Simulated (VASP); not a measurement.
# RbSr3 (Pm-3m) in VASP: further runs

RbSr3 is run at these levels: PBEsol; tasks: single point.

Program: VASP 6.6.1. These are calculated values, not measurements. Logs are shortened: lines on timing, memory, paths and dates and some standing lists are left out, and cuts for length are marked.

**1. The cell of the first run**

Symmetry: Pm-3m, No. 221, cubic system. The conventional cell has a = 6.357 Å, b = 6.357 Å, c = 6.357 Å, α = 90.00°, β = 90.00°, γ = 90.00°. Within 5.9 Å of Rb (site symmetry m-3m) lie 12 Sr at 4.49 Å. Sr (site symmetry 4/mmm) has 4 Rb at 4.49 Å and 8 Sr at 4.49 Å within 5.9 Å.

**2. Single point, PBEsol**

Contents of INCAR:

```
SYSTEM = RbSr3
PREC     = Accurate       ! precision mode
ENCUT    = 520            ! plane-wave cutoff, eV
EDIFF    = 1E-6           ! SCF threshold, eV
ISMEAR   = -1             ! smearing method
SIGMA    = 0.1            ! smearing width, eV
LREAL    = .FALSE.        ! projectors in reciprocal space
LASPH    = .TRUE.         ! aspherical terms in the spheres
NELM     = 100            ! most SCF steps
ALGO     = Normal         ! electronic algorithm
ISIF     = 2              ! what is computed and relaxed
LWAVE    = .FALSE.        ! write WAVECAR
LCHARG   = .FALSE.        ! write CHGCAR
GGA      = PS             ! functional
NBANDS   = 28             ! bands
```

Contents of KPOINTS:

```
regular mesh
0
G
  4 4 4
  0 0 0
```

Contents of POSCAR:

```
RbSr3
1.0
    6.3565316412      0.0000000000      0.0000000000
    0.0000000000      6.3565316412      0.0000000000
    0.0000000000      0.0000000000      6.3565316412
Rb Sr
1 3
Direct
    0.0000000000      0.0000000000      0.0000000000
    0.0000000000      0.5000000000      0.5000000000
    0.5000000000      0.0000000000      0.5000000000
    0.5000000000      0.5000000000      0.0000000000
```

Potentials or basis: VASP PAW PBE potentials, release 64 (Rb_sv, Sr_sv).

On the command line:

```console
$ cat potpaw_PBE.64/Rb_sv/POTCAR potpaw_PBE.64/Sr_sv/POTCAR > POTCAR
$ mpirun -np 1 vasp_std > vasp.out
```

OUTCAR:

```text
SYSTEM = RbSr3
   PREC = Accurate
   ENCUT = 520
   EDIFF = 1E-6
   ISMEAR = -1
   LREAL = .FALSE.
   LASPH = .TRUE.
   NELM = 100
   ISIF = 2
   GGA = PS

 ion  position               nearest neighbor table
   1  0.000  0.000  0.000-   2 4.49   3 4.49   4 4.49   2 4.49   3 4.49   2 4.49   4 4.49   2 4.49
                             3 4.49   4 4.49   3 4.49   4 4.49
   2  0.000  0.500  0.500-   1 4.49   3 4.49   4 4.49   1 4.49   4 4.49   1 4.49   3 4.49   1 4.49
                             3 4.49   4 4.49   4 4.49   3 4.49
   3  0.500  0.000  0.500-   1 4.49   2 4.49   4 4.49   1 4.49   4 4.49   2 4.49   4 4.49   4 4.49
                             1 4.49   2 4.49   1 4.49   2 4.49
   4  0.500  0.500  0.000-   1 4.49   2 4.49   3 4.49   2 4.49   3 4.49   1 4.49   3 4.49   3 4.49
                             1 4.49   2 4.49   2 4.49   1 4.49

  LATTYP: Found a simple cubic cell.
 ALAT       =     6.3565316412

  Lattice vectors:

 A1 = (   6.3565316412,   0.0000000000,   0.0000000000)
 A2 = (   0.0000000000,   6.3565316412,   0.0000000000)
 A3 = (   0.0000000000,   0.0000000000,   6.3565316412)

Analysis of symmetry for initial positions (statically):
=====================================================================
 Subroutine PRICEL returns:
 Original cell was already a primitive cell.

 Routine SETGRP: Setting up the symmetry group for a
 simple cubic supercell.

 Subroutine GETGRP returns: Found 48 space group operations
 (whereof 48 operations were pure point group operations)
 out of a pool of 48 trial point group operations.

The static configuration has the point symmetry O_h .

Analysis of symmetry for dynamics (positions and initial velocities):
=====================================================================
 Subroutine PRICEL returns:
 Original cell was already a primitive cell.

 Routine SETGRP: Setting up the symmetry group for a
 simple cubic supercell.

 Subroutine GETGRP returns: Found 48 space group operations
 (whereof 48 operations were pure point group operations)
 out of a pool of 48 trial point group operations.

The dynamic configuration has the point symmetry O_h .

 Subroutine INISYM returns: Found 48 space group operations
 (whereof 48 operations are pure point group operations),
 and found     1 'primitive' translations

----------------------------------------------------------------------------------------
[... 80 lines left out ...]
   ENCUT  =  520.0 eV  38.22 Ry    6.18 a.u.  11.82 11.82 11.82*2*pi/ulx,y,z
   NELM   =    100;   NELMIN=  2; NELMDL= -5     # of ELM steps
   EDIFF  = 0.1E-05   stopping-criterion for ELM
   LREAL  =      F    real-space projection
   EDIFFG = 0.1E-04   stopping-criterion for IOM
   NSW    =      0    number of steps for IOM
   IBRION =     -1    ionic relax: 0-MD 1-quasi-New 2-CG
   NFREE  =      0    steps in history (QN), initial steepest desc. (CG)
   ISIF   =      2    stress and relaxation
   ISYM   =      2    0-nonsym 1-usesym 2-fastsym
   POTIM  = 0.5000    time-step for ionic-motion
   TEBEG  =    0.0;   TEEND  =   0.0 temperature during run
   PSTRESS=    0.0 pullay stress
   NELECT =      39.0000    total number of electrons
   NUPDOWN=      -1.0000    fix difference up-down
   EMIN   =  10.00;   EMAX   =-10.00  energy-range for DOS
   EFERMI =   0.00;   METHOD = LEGACY
   ISMEAR =    -1;   SIGMA  =   0.10  broadening in eV -4-tet -1-fermi 0-gaus
   EFERMI_NEDOS =   21; number of points for ismear=-14 and -15
   IALGO  =     38    algorithm
   IMIX   =      4    mixing-type and parameters
     AMIX     =   0.40;   BMIX     =  1.00
     AMIX_MAG =   1.60;   BMIX_MAG =  1.00
  volume/ion in A,a.u.               =      64.21       433.31
  Fermi-wavevector in a.u.,A,eV,Ry     =   0.873393  1.650473 10.378722  0.762815
  Thomas-Fermi vector in A             =   1.992777
   LORBIT       =      0    0 simple, 1 ext, 2 COOP (PROOUT), +10 PAW based schemes
   GGA     = PS    functional components
   LHFCALC =     F    Hartree Fock is set to
   AEXX    =    0.0000 exact exchange contribution
   IVDW    =     0    specifies the selected vdW correction
   LEPSILON=     F    determine dielectric tensor
   LRPA    =     F    only Hartree local field effects (RPA)
 non-spin polarized calculation
  energy-cutoff  :      520.00
  volume of cell :      256.84
 maximum number of plane-waves:      6968
 NGX is ok and might be reduce to    48
   NGX = 23   NGY = 23   NGZ = 23

 number of electron      39.0000001 magnetization

 Free energy of the ion-electron system (eV)
  ---------------------------------------------------
  ext. energy  EPLUGINS =         0.00000000
  ---------------------------------------------------
  free energy    TOTEN  =        -6.01579964 eV

  energy without entropy =       -5.86033157  energy(sigma->0) =       -5.93806560

 E-fermi :   0.8761     XC(G=0):  -6.8537

 val. band max:        0.8685234549   @ k =   0.2500   0.0000   0.0000
 cond. band min:       0.9007976435   @ k =   0.5000   0.2500   0.0000
 fundamental gap:      0.0322741886
 Fermi energy:         0.8760834819

 k-point     1 :       0.0000    0.0000    0.0000
  band No.  band energies     occupation
      1     -36.0814      2.00000
      2     -36.0749      2.00000
      3     -36.0749      2.00000
      4     -27.0987      2.00000
      5     -18.0879      2.00000
      6     -18.0879      2.00000
[... 299 lines left out ...]
     27       2.8179      0.00000
     28       3.1854      0.00000

------------------------ aborting loop because EDIFF is reached ----------------------------------------

  FORCE on cell =-STRESS in cart. coord.  units (eV):
  Direction    XX          YY          ZZ          XY          YZ          ZX
  --------------------------------------------------------------------------------------
  -------------------------------------------------------------------------------------
  Total       -1.2245264     -1.2245264     -1.2245264      0.0000000      0.0000000      0.0000000
  in kB       -7.6386758     -7.6386758     -7.6386758      0.0000000      0.0000000      0.0000000
  external PRESSURE =      -7.6386758 kB  Pullay stress =       0.0000000 kB

 VOLUME and BASIS-vectors are now :
 -----------------------------------------------------------------------------
  energy-cutoff  :      520.00
  volume of cell :      256.84
      direct lattice vectors                 reciprocal lattice vectors
     6.356531641  0.000000000  0.000000000     0.157318496  0.000000000  0.000000000
     0.000000000  6.356531641  0.000000000     0.000000000  0.157318496  0.000000000
     0.000000000  0.000000000  6.356531641     0.000000000  0.000000000  0.157318496

 POSITION                                       TOTAL-FORCE (eV/Angst)
 -----------------------------------------------------------------------------------
      0.00000      0.00000      0.00000         0.000000      0.000000      0.000000
      0.00000      3.17827      3.17827         0.000000      0.000000      0.000000
      3.17827      0.00000      3.17827         0.000000      0.000000      0.000000
      3.17827      3.17827      0.00000         0.000000      0.000000      0.000000
 -----------------------------------------------------------------------------------
    total drift:                                0.000000     -0.000000     -0.000000

  FREE ENERGIE OF THE ION-ELECTRON SYSTEM (eV)
  ---------------------------------------------------
  free  energy   TOTEN  =        -6.0157996353 eV

  energy  without entropy=       -5.8603315717  energy(sigma->0) =       -5.93806560
```

OSZICAR:

```text
N       E                     dE             d eps       ncg     rms          rms(c)
DAV:   1     0.257409412061E+03    0.25741E+03   -0.16815E+04   576   0.114E+03
DAV:   2     0.170786009579E+02   -0.24033E+03   -0.23670E+03   700   0.265E+02
DAV:   3    -0.484441274892E+01   -0.21923E+02   -0.21777E+02   872   0.614E+01
DAV:   4    -0.596748977745E+01   -0.11231E+01   -0.11203E+01   820   0.130E+01
DAV:   5    -0.602158602240E+01   -0.54096E-01   -0.54077E-01   784   0.231E+00    0.177E+01
DAV:   6    -0.601551566232E+01    0.60704E-02   -0.51062E-02   708   0.130E+00    0.967E+00
DAV:   7    -0.601531524826E+01    0.20041E-03   -0.46763E-02   652   0.144E+00    0.557E-01
DAV:   8    -0.601567120162E+01   -0.35595E-03   -0.87798E-03   848   0.344E-01    0.205E-01
DAV:   9    -0.601575435667E+01   -0.83155E-04   -0.47323E-04   788   0.620E-02    0.899E-02
DAV:  10    -0.601579607099E+01   -0.41714E-04   -0.49723E-05   712   0.472E-02    0.475E-02
DAV:  11    -0.601580139441E+01   -0.53234E-05   -0.69459E-06   728   0.156E-02    0.116E-02
DAV:  12    -0.601579984394E+01    0.15505E-05   -0.13847E-06   440   0.766E-03    0.179E-03
DAV:  13    -0.601579963534E+01    0.20860E-06   -0.15910E-07   376   0.253E-03
   1 F= -.60157996E+01 E0= -.59380656E+01  d E =-.155468E+00
```

Wall time 51 s (1 thread of AMD EPYC 7R13 (Zen 3), shared host); peak memory 0.31 GiB.

Results:

```yaml
Free_energy: -6.0158 eV
Pressure: -0.8 GPa
```

Levels at points of the mesh, in eV from the Fermi level:
| k point | band 17 | band 18 | band 19 | band 20 | band 21 | band 22 | band 23 | band 24 |
| --- | --- | --- | --- | --- | --- | --- | --- | --- |
| (0.00, 0.00, 0.00) | -3.17 | -0.29 | -0.29 | -0.24 | 0.65 | 0.65 | 0.65 | 1.08 |
| (0.50, 0.00, 0.00) | -2.20 | -1.89 | 0.29 | 0.47 | 0.79 | 0.79 | 0.83 | 0.83 |
| (0.50, 0.50, 0.00) | -1.30 | -1.16 | -1.16 | -0.67 | 0.75 | 1.12 | 1.12 | 1.19 |
| (0.50, 0.50, 0.50) | -0.96 | -0.96 | -0.96 | -0.29 | -0.08 | 0.34 | 0.34 | 0.34 |

Caveat: the PAW data sets were made with another functional, which shifts forces and pressure a little.

**3. Single point, PBEsol**

This run uses another cell than the first one, of 65.84 Å³/atom, 1.025 times its volume.

Contents of INCAR:

```
PREC = Accurate ; ENCUT = 520
EDIFF = 1E-7 ; ISMEAR = -1
SIGMA = 0.1 ; LREAL = False
LASPH = True ; NELM = 60
ALGO = Normal ; ISIF = 2
LWAVE = False ; LCHARG = False
GGA = PS ; NBANDS = 28
```

Contents of KPOINTS:

```
regular mesh
0
Gamma
  4 4 4
```

Contents of POSCAR:

```
RbSr3
1.0
    6.4097268478      0.0000000000      0.0000000000
    0.0000000000      6.4097268478      0.0000000000
    0.0000000000      0.0000000000      6.4097268478
Rb Sr
1 3
Direct
    0.0000000000      0.0000000000      0.0000000000
    0.0000000000      0.5000000000      0.5000000000
    0.5000000000      0.0000000000      0.5000000000
    0.5000000000      0.5000000000      0.0000000000
```

Potentials or basis: VASP PAW PBE potentials, release 64 (Rb_sv, Sr_sv).

On the command line:

```console
$ cat potpaw_PBE.64/Rb_sv/POTCAR potpaw_PBE.64/Sr_sv/POTCAR > POTCAR
$ mpirun -np 1 vasp_std > vasp.out
```

OUTCAR:

```text
PREC = Accurate
   ENCUT = 520
   EDIFF = 1E-7
   ISMEAR = -1
   LREAL = False
   LASPH = True
   NELM = 60
   ISIF = 2
   GGA = PS

 ion  position               nearest neighbor table
   1  0.000  0.000  0.000-   2 4.53   3 4.53   4 4.53   2 4.53   3 4.53   2 4.53   4 4.53   2 4.53
                             3 4.53   4 4.53   3 4.53   4 4.53
   2  0.000  0.500  0.500-   1 4.53   3 4.53   4 4.53   1 4.53   4 4.53   1 4.53   3 4.53   1 4.53
                             3 4.53   4 4.53   4 4.53   3 4.53
   3  0.500  0.000  0.500-   1 4.53   2 4.53   4 4.53   1 4.53   4 4.53   2 4.53   4 4.53   4 4.53
                             1 4.53   2 4.53   1 4.53   2 4.53
   4  0.500  0.500  0.000-   1 4.53   2 4.53   3 4.53   2 4.53   3 4.53   1 4.53   3 4.53   3 4.53
                             1 4.53   2 4.53   2 4.53   1 4.53

  LATTYP: Found a simple cubic cell.
 ALAT       =     6.4097268478

  Lattice vectors:

 A1 = (   6.4097268478,   0.0000000000,   0.0000000000)
 A2 = (   0.0000000000,   6.4097268478,   0.0000000000)
 A3 = (   0.0000000000,   0.0000000000,   6.4097268478)

Analysis of symmetry for initial positions (statically):
=====================================================================
 Subroutine PRICEL returns:
 Original cell was already a primitive cell.

 Routine SETGRP: Setting up the symmetry group for a
 simple cubic supercell.

 Subroutine GETGRP returns: Found 48 space group operations
 (whereof 48 operations were pure point group operations)
 out of a pool of 48 trial point group operations.

The static configuration has the point symmetry O_h .

Analysis of symmetry for dynamics (positions and initial velocities):
=====================================================================
 Subroutine PRICEL returns:
 Original cell was already a primitive cell.

 Routine SETGRP: Setting up the symmetry group for a
 simple cubic supercell.

 Subroutine GETGRP returns: Found 48 space group operations
[... 109 lines left out ...]
   IALGO  =     38    algorithm
   IMIX   =      4    mixing-type and parameters
     AMIX     =   0.40;   BMIX     =  1.00
     AMIX_MAG =   1.60;   BMIX_MAG =  1.00
  volume/ion in A,a.u.               =      65.84       444.28
  Fermi-wavevector in a.u.,A,eV,Ry     =   0.866144  1.636775 10.207168  0.750206
  Thomas-Fermi vector in A             =   1.984490
   LORBIT       =      0    0 simple, 1 ext, 2 COOP (PROOUT), +10 PAW based schemes
   GGA     = PS    functional components
   LHFCALC =     F    Hartree Fock is set to
   AEXX    =    0.0000 exact exchange contribution
   IVDW    =     0    specifies the selected vdW correction
   LEPSILON=     F    determine dielectric tensor
   LRPA    =     F    only Hartree local field effects (RPA)
 non-spin polarized calculation
  energy-cutoff  :      520.00
  volume of cell :      263.34
 maximum number of plane-waves:      7123
 NGX is ok and might be reduce to    48
   NGX = 23   NGY = 23   NGZ = 23

 number of electron      39.0000000 magnetization

 Free energy of the ion-electron system (eV)
  ---------------------------------------------------
  ext. energy  EPLUGINS =         0.00000000
  ---------------------------------------------------
  free energy    TOTEN  =        -5.98189561 eV

  energy without entropy =       -5.82565359  energy(sigma->0) =       -5.90377460

 E-fermi :   0.8038     XC(G=0):  -6.7812

 val. band max:        0.7952175470   @ k =   0.2500   0.0000   0.0000
 cond. band min:       0.8083339646   @ k =   0.2500   0.0000   0.0000
 fundamental gap:      0.0131164176
 Fermi energy:         0.8037578079

 k-point     1 :       0.0000    0.0000    0.0000
  band No.  band energies     occupation
      1     -36.2026      2.00000
      2     -36.1969      2.00000
      3     -36.1969      2.00000
      4     -27.1903      2.00000
      5     -18.2027      2.00000
      6     -18.2027      2.00000
[... 299 lines left out ...]
     27       2.7233      0.00000
     28       3.0856      0.00000

------------------------ aborting loop because EDIFF is reached ----------------------------------------

  FORCE on cell =-STRESS in cart. coord.  units (eV):
  Direction    XX          YY          ZZ          XY          YZ          ZX
  --------------------------------------------------------------------------------------
  -------------------------------------------------------------------------------------
  Total       -1.5009835     -1.5009835     -1.5009835     -0.0000000     -0.0000000     -0.0000000
  in kB       -9.1320429     -9.1320429     -9.1320429     -0.0000000     -0.0000000     -0.0000000
  external PRESSURE =      -9.1320429 kB  Pullay stress =       0.0000000 kB

 VOLUME and BASIS-vectors are now :
 -----------------------------------------------------------------------------
  energy-cutoff  :      520.00
  volume of cell :      263.34
      direct lattice vectors                 reciprocal lattice vectors
     6.409726848  0.000000000  0.000000000     0.156012888  0.000000000  0.000000000
     0.000000000  6.409726848  0.000000000     0.000000000  0.156012888  0.000000000
     0.000000000  0.000000000  6.409726848     0.000000000  0.000000000  0.156012888

 POSITION                                       TOTAL-FORCE (eV/Angst)
 -----------------------------------------------------------------------------------
      0.00000      0.00000      0.00000         0.000000      0.000000      0.000000
      0.00000      3.20486      3.20486         0.000000      0.000000      0.000000
      3.20486      0.00000      3.20486         0.000000      0.000000      0.000000
      3.20486      3.20486      0.00000         0.000000      0.000000      0.000000
 -----------------------------------------------------------------------------------
    total drift:                                0.000000     -0.000000     -0.000000

  FREE ENERGIE OF THE ION-ELECTRON SYSTEM (eV)
  ---------------------------------------------------
  free  energy   TOTEN  =        -5.9818956138 eV

  energy  without entropy=       -5.8256535949  energy(sigma->0) =       -5.90377460
```

OSZICAR:

```text
N       E                     dE             d eps       ncg     rms          rms(c)
DAV:   1     0.254289339383E+03    0.25429E+03   -0.16818E+04   560   0.114E+03
DAV:   2     0.182986706455E+02   -0.23599E+03   -0.23275E+03   708   0.263E+02
DAV:   3    -0.470977287310E+01   -0.23008E+02   -0.22875E+02   872   0.620E+01
DAV:   4    -0.591797056834E+01   -0.12082E+01   -0.12042E+01   784   0.135E+01
DAV:   5    -0.598426907476E+01   -0.66299E-01   -0.66268E-01   812   0.264E+00    0.173E+01
DAV:   6    -0.598081086546E+01    0.34582E-02   -0.52357E-02   732   0.134E+00    0.949E+00
DAV:   7    -0.598134357552E+01   -0.53271E-03   -0.45842E-02   656   0.145E+00    0.520E-01
DAV:   8    -0.598176661500E+01   -0.42304E-03   -0.90803E-03   884   0.337E-01    0.159E-01
DAV:   9    -0.598184777358E+01   -0.81159E-04   -0.46627E-04   776   0.559E-02    0.888E-02
DAV:  10    -0.598189372024E+01   -0.45947E-04   -0.63611E-05   708   0.543E-02    0.466E-02
DAV:  11    -0.598189740634E+01   -0.36861E-05   -0.76914E-06   816   0.142E-02    0.152E-02
DAV:  12    -0.598189588639E+01    0.15199E-05   -0.13777E-06   688   0.710E-03    0.236E-03
DAV:  13    -0.598189536105E+01    0.52534E-06   -0.18103E-07   512   0.267E-03    0.192E-03
DAV:  14    -0.598189561270E+01   -0.25165E-06   -0.20489E-08   384   0.810E-04    0.822E-04
DAV:  15    -0.598189561377E+01   -0.10741E-08   -0.41705E-09   376   0.305E-04
   1 F= -.59818956E+01 E0= -.59037746E+01  d E =-.156242E+00
```

stdout:

```text
POSCAR found type information on POSCAR RbSr
 POSCAR found :  2 types and       4 ions
 scaLAPACK will be used
 -----------------------------------------------------------------------------
|                                                                             |
|                                                                             |
|     You enforced a specific xc type in the INCAR file but a different       |
|     I HOPE YOU KNOW WHAT YOU ARE DOING!                                     |
|                                                                             |
 -----------------------------------------------------------------------------

 LDA part: xc-table for (Slater+PW92), standard interpolation
 POSCAR, INCAR and KPOINTS ok, starting setup
 FFT: planning ... GRIDC
 FFT: planning ... GRID_SOFT
 FFT: planning ... GRID
 WAVECAR not read
 entering main loop
```

Run time: 55 s. Hardware: 1 thread of AMD EPYC 7R13 (Zen 3), shared host; peak memory 0.31 GiB.

What came out:

```yaml
Free_energy: -5.9819 eV
Pressure: -0.9 GPa
```

Levels at points of the mesh, in eV from the Fermi level:
```tsv
k point	band 17	band 18	band 19	band 20	band 21	band 22	band 23	band 24
(0.00, 0.00, 0.00)	-3.13	-0.27	-0.27	-0.22	0.66	0.66	0.66	1.03
(0.50, 0.00, 0.00)	-2.18	-1.87	0.30	0.48	0.78	0.78	0.82	0.82
(0.50, 0.50, 0.00)	-1.30	-1.17	-1.17	-0.67	0.74	1.10	1.10	1.18
(0.50, 0.50, 0.50)	-0.96	-0.96	-0.96	-0.28	-0.10	0.31	0.31	0.31
```

Caveat: the PAW data sets were made with another functional, which shifts forces and pressure a little.
